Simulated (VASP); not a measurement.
**CaPd: relaxation of cell and atoms with PBEsol**

Crystal: CaPd.

```xyz
2
Lattice="3.4675 0.0000 0.0000 0.0000 3.4675 0.0000 0.0000 0.0000 3.4675" Properties=species:S:1:pos:R:3 pbc="T T T"
Ca    0.0000    0.0000    0.0000
Pd    1.7337    1.7337    1.7337
```

```json
{"Program": "VASP 6.6.1", "Task": "relaxation of cell and atoms", "Functional": "PBEsol", "Potentials or basis": "VASP PAW PBE potentials, release 64 (Ca_sv, Pd)", "Cutoff": "600 eV", "k mesh": "14 × 14 × 14", "Occupations": "fermi-dirac, width 0.05 eV", "Spin": "no spin polarisation", "Target pressure": "7 GPa", "Dipole correction": "no", "Further INCAR settings": "ALGO = Normal; EDIFF = 1e-07; IBRION = 2; EDIFFG = -0.002; NSW = 100; ISIF = 3"}
```

| Item | Value |
| --- | --- |
| Relaxed volume | 19.09 Å³/atom |
| Relaxed cell | a = 3.367 Å, b = 3.367 Å, c = 3.367 Å, α = 90.00°, β = 90.00°, γ = 90.00° |
| Space group after relaxing (to 0.05 Å) | Pm-3m (No. 221) |
| Energy change on relaxing (the enthalpy is what falls) | +36.0 meV/atom |
| Ionic steps | 3 |
| Pressure after relaxing | 7.0 GPa |
| Band gap on the k mesh | zero (band 10 reaches 6.67 eV, above the bottom of band 11 at 6.06 eV) |

The path:
```tsv
step	energy change (eV)	largest force (eV/Å)	pressure (GPa)	volume (Å³)
1	0.0000	0.0000	0.12	41.69
2	0.1676	0.0000	11.55	36.52
3	0.0720	0.0000	6.99	38.19
```

Final structure:
```
Ca Pd
1.0
     3.36745    0.00000    0.00000
     0.00000    3.36745    0.00000
     0.00000    0.00000    3.36745
Ca Pd
1 1
Direct
  0.00000 0.00000 0.00000
  0.50000 0.50000 0.50000
```

Levels at points of the mesh, in eV from the Fermi level:
```tsv
k point	band 6	band 7	band 8	band 9	band 10	band 11	band 12	band 13	band 14
(0.00, 0.00, 0.00)	-3.91	-3.91	-2.25	-2.25	-2.25	3.17	3.17	6.30	6.30
(0.50, 0.00, 0.00)	-3.38	-2.51	-2.51	-2.06	-1.75	-0.21	2.17	3.63	3.63
(0.50, 0.50, 0.00)	-3.84	-2.89	-2.89	-1.55	0.25	1.68	1.68	3.66	5.74
(0.50, 0.50, 0.50)	-3.11	-3.11	-1.52	-1.52	0.23	0.23	0.23	5.30	7.04
```

Wall time 2.2 min on 1 thread of Oxide Virtual Turin-like Processor (shared host), peak memory 0.21 GiB.

Caveat: the cell is relaxed towards a set pressure, so the enthalpy falls and the energy may rise; the PAW data sets were made with another functional, which shifts forces and pressure a little.
